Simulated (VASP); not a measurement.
# BiTe2O (R-3m) in VASP: single point with PBE

Aim: the single point of BiTe2O with PBE.

All numbers are computed with VASP 6.6.1; they aren't measurements. Logs are shortened: lines on timing, memory, paths and dates and some standing lists are left out, and cuts for length are marked.

### 1 The cell of the first run

Symmetry: R-3m, No. 166, trigonal system. Conventional cell: a = 4.438 Å, b = 4.438 Å, c = 22.247 Å, α = 90.00°, β = 90.00°, γ = 120.00°. Within 4.1 Å of Bi (site symmetry -3m) lie 2 Te at 3.08 Å. Te (site symmetry 3m) has 3 O at 2.64 Å and 3 Te at 2.85 Å and 1 Bi at 3.08 Å within 3.5 Å. Within 3.5 Å of O (site symmetry -3m) lie 6 Te at 2.64 Å.

The cell was generated, and may not be a known phase.

### 2 Single point, PBE

The input, INCAR:

```
ALGO     = Normal         # electronic algorithm
EDIFF    = 1E-6           # SCF threshold, eV
ENCUT    = 600            # plane-wave cutoff, eV
GGA      = PE             # functional
GGA_COMPAT= F            
ISIF     = 2              # what is computed and relaxed
ISMEAR   = 0              # smearing method
LASPH    = T              # aspherical terms in the spheres
LCHARG   = F              # write CHGCAR
LREAL    = F              # projectors in reciprocal space
LWAVE    = F              # write WAVECAR
NBANDS   = 24             # bands
NELM     = 120            # most SCF steps
PREC     = Accurate       # precision mode
SIGMA    = 0.2            # smearing width, eV
```

The input, KPOINTS:

```
k-points
0
Gamma
  5 5 5
```

The input, POSCAR:

```
BiTe2O
1.0
    2.2189664530      1.2811208773      7.4156575218
   -2.2189664530      1.2811208773      7.4156575218
    0.0000000000     -2.5622417595      7.4156575209
Bi Te O
1 2 1
Direct
    0.5000000000      0.5000000000      0.5000000000
    0.6385739038      0.6385739038      0.6385739038
    0.3614260962      0.3614260962      0.3614260962
    0.0000000000      0.0000000000      0.0000000000
```

Potentials or basis: VASP PAW PBE potentials, release 64 (Bi_d, Te, O).

Run with:

```console
$ cat potpaw_PBE.64/Bi_d/POTCAR potpaw_PBE.64/Te/POTCAR potpaw_PBE.64/O/POTCAR > POTCAR
$ mpirun -np 1 vasp_std > vasp.out
```

OUTCAR:

```text
EDIFF = 1E-6
   ENCUT = 600
   GGA = PE
   ISIF = 2
   ISMEAR = 0
   LASPH = T
   LREAL = F
   NELM = 120
   PREC = Accurate

 ion  position               nearest neighbor table
   1  0.500  0.500  0.500-   2 3.08   3 3.08
   2  0.639  0.639  0.639-   4 2.64   4 2.64   4 2.64   3 2.85   3 2.85   3 2.85   1 3.08
   3  0.361  0.361  0.361-   4 2.64   4 2.64   4 2.64   2 2.85   2 2.85   2 2.85   1 3.08
   4  0.000  0.000  0.000-   2 2.64   3 2.64   2 2.64   2 2.64   3 2.64   3 2.64

  LATTYP: Found a trigonal (rhomboedric) cell.
 ALAT       =     7.8458306955
 COS(alpha) =     0.8400244529

  Lattice vectors:

 A1 = (   2.2189664530,   1.2811208773,   7.4156575218)
 A2 = (  -2.2189664530,   1.2811208773,   7.4156575218)
 A3 = (   0.0000000000,  -2.5622417595,   7.4156575209)

Analysis of symmetry for initial positions (statically):
=====================================================================
 Subroutine PRICEL returns:
 Original cell was already a primitive cell.

 Routine SETGRP: Setting up the symmetry group for a
 trigonal (rhombohedral) supercell.

 Subroutine GETGRP returns: Found 12 space group operations
 (whereof 12 operations were pure point group operations)
 out of a pool of 12 trial point group operations.

The static configuration has the point symmetry D_3d.

Analysis of symmetry for dynamics (positions and initial velocities):
=====================================================================
 Subroutine PRICEL returns:
 Original cell was already a primitive cell.

 Routine SETGRP: Setting up the symmetry group for a
 trigonal (rhombohedral) supercell.

 Subroutine GETGRP returns: Found 12 space group operations
 (whereof 12 operations were pure point group operations)
 out of a pool of 12 trial point group operations.

The dynamic configuration has the point symmetry D_3d.

 Subroutine INISYM returns: Found 12 space group operations
 (whereof 12 operations are pure point group operations),
 and found     1 'primitive' translations

----------------------------------------------------------------------------------------

                                     Primitive cell

  volume of cell :     126.4858

  direct lattice vectors                    reciprocal lattice vectors
     2.218966453  1.281120877  7.415657522     0.225330130  0.130094411  0.044949936
    -2.218966453  1.281120877  7.415657522    -0.225330130  0.130094411  0.044949936
     0.000000000 -2.562241759  7.415657521     0.000000000 -0.260188823  0.044949936

  length of vectors
     7.845830695  7.845830695  7.845830695     0.264043027  0.264043027  0.264043027

  position of ions in fractional coordinates (direct lattice)
     0.500000000  0.500000000  0.500000000
     0.638573904  0.638573904  0.638573904
     0.361426096  0.361426096  0.361426096
     0.000000000  0.000000000  0.000000000

  ion indices of the primitive-cell ions
   primitive index   ion index
                 1           1
                 2           2
                 3           3
                 4           4

----------------------------------------------------------------------------------------

 KPOINTS: k-points

Automatic generation of k-mesh.
 Grid dimensions read from file:
 generate k-points for:    5    5    5

 Generating k-lattice:

  Cartesian coordinates                     Fractional coordinates (reciprocal lattice)
     0.045066026  0.026018882  0.008989987     0.200000000  0.000000000  0.000000000
    -0.045066026  0.026018882  0.008989987     0.000000000  0.200000000  0.000000000
     0.000000000 -0.052037765  0.008989987     0.000000000  0.000000000  0.200000000

  Length of vectors
     0.052808605  0.052808605  0.052808605

  Shift w.r.t. Gamma in fractional coordinates (k-lattice)
     0.000000000  0.000000000  0.000000000

 Subroutine IBZKPT returns following result:
 ===========================================

 Found     19 irreducible k-points:

 Following reciprocal coordinates:
            Coordinates               Weight
  0.000000  0.000000  0.000000      1.000000
  0.200000 -0.000000 -0.000000      6.000000
  0.400000 -0.000000 -0.000000      6.000000
  0.200000  0.200000 -0.000000      6.000000
  0.400000  0.200000 -0.000000     12.000000
 -0.400000  0.200000  0.000000     12.000000
[... 11 lines left out ...]
  0.400000  0.400000  0.400000      2.000000
 -0.400000  0.400000  0.400000      6.000000
   k-points           NKPTS =     19   k-points in BZ     NKDIM =     19   number of bands    NBANDS=     24
   number of dos      NEDOS =    301   number of ions     NIONS =      4
   total plane-waves  NPLWV = 262144
   dimension x,y,z NGX =    64 NGY =   64 NGZ =   64
   dimension x,y,z NGXF=   128 NGYF=  128 NGZF=  128
   ions per type =               1   2   1
   NGX,Y,Z   is equivalent  to a cutoff of  13.56, 13.56, 13.56 a.u.
   NGXF,Y,Z  is equivalent  to a cutoff of  27.12, 27.12, 27.12 a.u.
 SYSTEM =  unknown system
   PREC   = accura    normal or accurate (medium, high low for compatibility)
   ISTART =      0    job   : 0-new  1-cont  2-samecut
   ICHARG =      2    charge: 1-file 2-atom 10-const
   ISPIN  =      1    spin polarized calculation?
   LNONCOLLINEAR =      F non collinear calculations
   LSORBIT =      F    spin-orbit coupling
   LASPH  =      T    aspherical Exc in radial PAW
   ENCUT  =  600.0 eV  44.10 Ry    6.64 a.u.  15.67 15.67 15.67*2*pi/ulx,y,z
   NELM   =    120;   NELMIN=  2; NELMDL= -5     # of ELM steps
   EDIFF  = 0.1E-05   stopping-criterion for ELM
   LREAL  =      F    real-space projection
   EDIFFG = 0.1E-04   stopping-criterion for IOM
   NSW    =      0    number of steps for IOM
   IBRION =     -1    ionic relax: 0-MD 1-quasi-New 2-CG
   NFREE  =      0    steps in history (QN), initial steepest desc. (CG)
   ISIF   =      2    stress and relaxation
   ISYM   =      2    0-nonsym 1-usesym 2-fastsym
   POTIM  = 0.5000    time-step for ionic-motion
   TEBEG  =    0.0;   TEEND  =   0.0 temperature during run
   PSTRESS=    0.0 pullay stress
   NELECT =      33.0000    total number of electrons
   NUPDOWN=      -1.0000    fix difference up-down
   EMIN   =  10.00;   EMAX   =-10.00  energy-range for DOS
   EFERMI =   0.00;   METHOD = LEGACY
   ISMEAR =     0;   SIGMA  =   0.20  broadening in eV -4-tet -1-fermi 0-gaus
   EFERMI_NEDOS =   21; number of points for ismear=-14 and -15
   IALGO  =     38    algorithm
   IMIX   =      4    mixing-type and parameters
     AMIX     =   0.40;   BMIX     =  1.00
     AMIX_MAG =   1.60;   BMIX_MAG =  1.00
  volume/ion in A,a.u.               =      31.62       213.39
  Fermi-wavevector in a.u.,A,eV,Ry     =   1.046082  1.976808 14.888674  1.094287
  Thomas-Fermi vector in A             =   2.180905
   LORBIT       =      0    0 simple, 1 ext, 2 COOP (PROOUT), +10 PAW based schemes
   GGA     = PE    functional components
   LHFCALC =     F    Hartree Fock is set to
   AEXX    =    0.0000 exact exchange contribution
   IVDW    =     0    specifies the selected vdW correction
   LEPSILON=     F    determine dielectric tensor
   LRPA    =     F    only Hartree local field effects (RPA)
 non-spin polarized calculation
 Gauss-broadening in eV      SIGMA  =   0.20
  energy-cutoff  :      600.00
  volume of cell :      126.49
 maximum number of plane-waves:      4236
   NGX = 31   NGY = 31   NGZ = 31

 number of electron      32.9999999 magnetization

 Free energy of the ion-electron system (eV)
  ---------------------------------------------------
  ext. energy  EPLUGINS =         0.00000000
  ---------------------------------------------------
  free energy    TOTEN  =       -13.42651071 eV

  energy without entropy =      -13.37251607  energy(sigma->0) =      -13.39951339

 E-fermi :   4.5885     XC(G=0):  -8.6460

 val. band max:        4.5819789021   @ k =   0.4000   0.2000   0.2000
 cond. band min:       4.5912481023   @ k =  -0.4000   0.2000   0.2000
 fundamental gap:      0.0092692002
 Fermi energy:         4.5885035903

 k-point     1 :       0.0000    0.0000    0.0000
  band No.  band energies     occupation
      1     -18.3410      2.00000
      2     -18.2825      2.00000
      3     -18.2825      2.00000
      4     -18.1903      2.00000
      5     -18.1903      2.00000
      6     -12.9555      2.00000
[... 16 lines left out ...]
     23      11.7391      0.00000
     24      11.7396      0.00000

 k-point     2 :       0.2000   -0.0000   -0.0000
  band No.  band energies     occupation
      1     -18.3393      2.00000
      2     -18.2837      2.00000
      3     -18.2828      2.00000
      4     -18.1903      2.00000
      5     -18.1870      2.00000
      6     -12.8023      2.00000
[... 16 lines left out ...]
     23      10.2490      0.00000
     24      11.4837      0.00000

 k-point     3 :       0.4000   -0.0000   -0.0000
  band No.  band energies     occupation
      1     -18.3367      2.00000
      2     -18.2856      2.00000
      3     -18.2834      2.00000
      4     -18.1902      2.00000
      5     -18.1815      2.00000
      6     -12.5213      2.00000
[... 16 lines left out ...]
     23      10.2423      0.00000
     24      11.3765      0.00000

 k-point     4 :       0.2000    0.2000   -0.0000
  band No.  band energies     occupation
      1     -18.3393      2.00000
      2     -18.2837      2.00000
      3     -18.2828      2.00000
      4     -18.1903      2.00000
      5     -18.1870      2.00000
      6     -12.8022      2.00000
[... 16 lines left out ...]
     23      10.2769      0.00000
     24      10.9755      0.00000

 k-point     5 :       0.4000    0.2000   -0.0000
  band No.  band energies     occupation
      1     -18.3371      2.00000
      2     -18.2850      2.00000
      3     -18.2836      2.00000
      4     -18.1891      2.00000
      5     -18.1837      2.00000
      6     -12.5815      2.00000
[... 316 lines left out ...]
 k-point    17 :      -0.4000   -0.4000    0.2000
  band No.  band energies     occupation
      1     -18.3366      2.00000
      2     -18.2856      2.00000
      3     -18.2833      2.00000
      4     -18.1901      2.00000
      5     -18.1815      2.00000
      6     -12.5211      2.00000
[... 16 lines left out ...]
     23      10.0288      0.00000
     24      11.6550      0.00000

 k-point    18 :       0.4000    0.4000    0.4000
  band No.  band energies     occupation
      1     -18.3407      2.00000
      2     -18.2825      2.00000
      3     -18.2825      2.00000
      4     -18.1903      2.00000
      5     -18.1903      2.00000
      6     -12.9549      2.00000
[... 16 lines left out ...]
     23      11.0314      0.00000
     24      12.0183      0.00000

 k-point    19 :      -0.4000    0.4000    0.4000
  band No.  band energies     occupation
      1     -18.3391      2.00000
      2     -18.2837      2.00000
      3     -18.2828      2.00000
      4     -18.1903      2.00000
      5     -18.1870      2.00000
      6     -12.8017      2.00000
[... 16 lines left out ...]
     23      10.9738      0.00000
     24      11.4808      0.00000

------------------------ aborting loop because EDIFF is reached ----------------------------------------

  FORCE on cell =-STRESS in cart. coord.  units (eV):
  Direction    XX          YY          ZZ          XY          YZ          ZX
  --------------------------------------------------------------------------------------
  -------------------------------------------------------------------------------------
  Total       -0.1071718     -0.1071718      0.0389414      0.0000000     -0.0000000     -0.0000000
  in kB       -1.3575297     -1.3575297      0.4932646      0.0000000     -0.0000000     -0.0000000
  external PRESSURE =      -0.7405983 kB  Pullay stress =       0.0000000 kB

 VOLUME and BASIS-vectors are now :
 -----------------------------------------------------------------------------
  energy-cutoff  :      600.00
  volume of cell :      126.49
      direct lattice vectors                 reciprocal lattice vectors
     2.218966453  1.281120877  7.415657522     0.225330130  0.130094411  0.044949936
    -2.218966453  1.281120877  7.415657522    -0.225330130  0.130094411  0.044949936
     0.000000000 -2.562241759  7.415657521     0.000000000 -0.260188823  0.044949936

 POSITION                                       TOTAL-FORCE (eV/Angst)
 -----------------------------------------------------------------------------------
      0.00000     -0.00000     11.12349         0.000000     -0.000000     -0.000000
      0.00000     -0.00000     14.20634         0.000000     -0.000000      0.055215
      0.00000     -0.00000      8.04064         0.000000      0.000000     -0.055215
      0.00000      0.00000      0.00000         0.000000     -0.000000     -0.000000
 -----------------------------------------------------------------------------------
    total drift:                                0.000000      0.000000     -0.000000

  FREE ENERGIE OF THE ION-ELECTRON SYSTEM (eV)
  ---------------------------------------------------
  free  energy   TOTEN  =       -13.4265107078 eV

  energy  without entropy=      -13.3725160658  energy(sigma->0) =      -13.39951339
```

Run time: 4.5 min. Hardware: 1 thread of Intel Xeon 8481C, shared host; peak memory 0.57 GiB.

What came out:

```
Free energy            : -13.4265 eV
Pressure               : -0.1 GPa
Largest force          : 0.055 eV/Å
Band gap on the k mesh : zero (an odd number of electrons rules out a gap without spin polarisation)
```

Forces on the atoms (eV/Å):
```
Bi   0.000  0.000  0.000
Te   0.000  0.000  0.055
Te   0.000  0.000 -0.055
O    0.000  0.000  0.000
```

Levels at points of the mesh, in eV from the Fermi level:
```
           k point  band 14  band 15  band 16  band 17  band 18  band 19
(0.00, 0.00, 0.00)    -3.13    -1.63    -1.28     0.88     0.88     1.76
```

Caveat: spin-orbit coupling is left out, which moves the levels of the heavy elements; an odd number of electrons without spin polarisation forces a metal; a magnetic or distorted state may lie lower.
